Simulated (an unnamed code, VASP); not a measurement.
Rb3Mg: VASP beside the unnamed code

Contents of INCAR:

```
ALGO = Normal
EDIFF = 1E-7
ENCUT = 520
GGA = PE
ISIF = 2
ISMEAR = 0
LASPH = True
LCHARG = True
LELF = True
LREAL = False
LVHAR = True
LWAVE = False
NBANDS = 22
NELM = 60
PREC = Accurate
SIGMA = 0.1
```

File KPOINTS:

```
k-points
0
Gamma
  4 4 4
```

POSCAR

```
Rb3Mg
1.0
   -2.5175920000      7.2825310000      3.7112350000
    2.5175920000     -7.2825310000      3.7112350000
    2.5175920000      7.2825310000     -3.7112350000
Rb Mg
3 1
Direct
    0.2405160000      0.9491490000      0.2913670000
    0.9096170000      0.4096170000      0.5000000000
    0.6577820000      0.9491490000      0.7086330000
    0.3587560000      0.3587560000      0.0000000000
```

Input for the unnamed code:

```yaml
crystal:
  lattice:
    - [-2.517592, 7.282531, 3.711235]
    - [2.517592, -7.282531, 3.711235]
    - [2.517592, 7.282531, -3.711235]
  atoms:
    - { symbol: Rb, position: [0.240516, 0.949149, 0.291367] }
    - { symbol: Rb, position: [0.909617, 0.409617, 0.5] }
    - { symbol: Rb, position: [0.657782, 0.949149, 0.708633] }
    - { symbol: Mg, position: [0.358756, 0.358756, 0.0] }
basis:
  ecutwfc: 420
kpoints:
  mp_grid: { grid: [4, 4, 4] }
hamiltonian:
  xc: pbe
scf:
  occupations: { method: gaussian, width: 0.1 }
output:
  forces: true
  stress: true
  eigenvalues: true
```

The cell comes from a database or a generator and needn't be the stable form of this composition.

Alike in both runs: task single point; functional PBE; k mesh 4 × 4 × 4; occupations gaussian, width 0.1 eV; no spin polarisation.

|  | VASP | unnamed code |
| --- | --- | --- |
| version | VASP 6.6.1 | unnamed code |
| potentials or method | VASP PAW PBE potentials, release 64 (Rb_sv, Mg) | scalar-relativistic, plane waves, PAW |
| plane-wave cutoff (eV) | 520 | 420 |
| valence electrons in the cell | 29 | 37 |

|  | VASP | unnamed code | unnamed code less VASP |
| --- | --- | --- | --- |
| gap on the k mesh at the Fermi level (eV) | none | none | - |
| pressure (GPa) | 0.0 | 0.0 | 0.00 |
| largest component of the traceless stress (GPa) | 0.24 | 0.24 | 0.000 |
| rms of the force components (eV/Å) | 0.012 | 0.012 | 0.0000 |

Atom by atom the forces differ by 0.000 eV/Å (rms over components). A gap of «none» marks a metal or a gap that the smearing closes. The two sets of potentials don't hold the same shells in valence.

Caveats: the k mesh is coarse (spacing up to 0.38 Å⁻¹), so the values aren't converged.

Cost of the runs:

|  | VASP | unnamed code |
| --- | --- | --- |
| wall time | not given | 5.4 s |
| run on | 1 core | 1 thread |
| processor | AMD EPYC 7R43 (Zen 3) | not recorded |
| launch command | `mpirun -np 1 vasp_std > vasp.out` | `dft run input.yaml --threads 1 --pin off --max-ram 1331MiB --backend cpu --events-out ev --progress --plain --runs-dir out` |

Each run was timed once on a shared host, so it is rough. A run may also have computed things that aren't shown. The unnamed code was a development build.
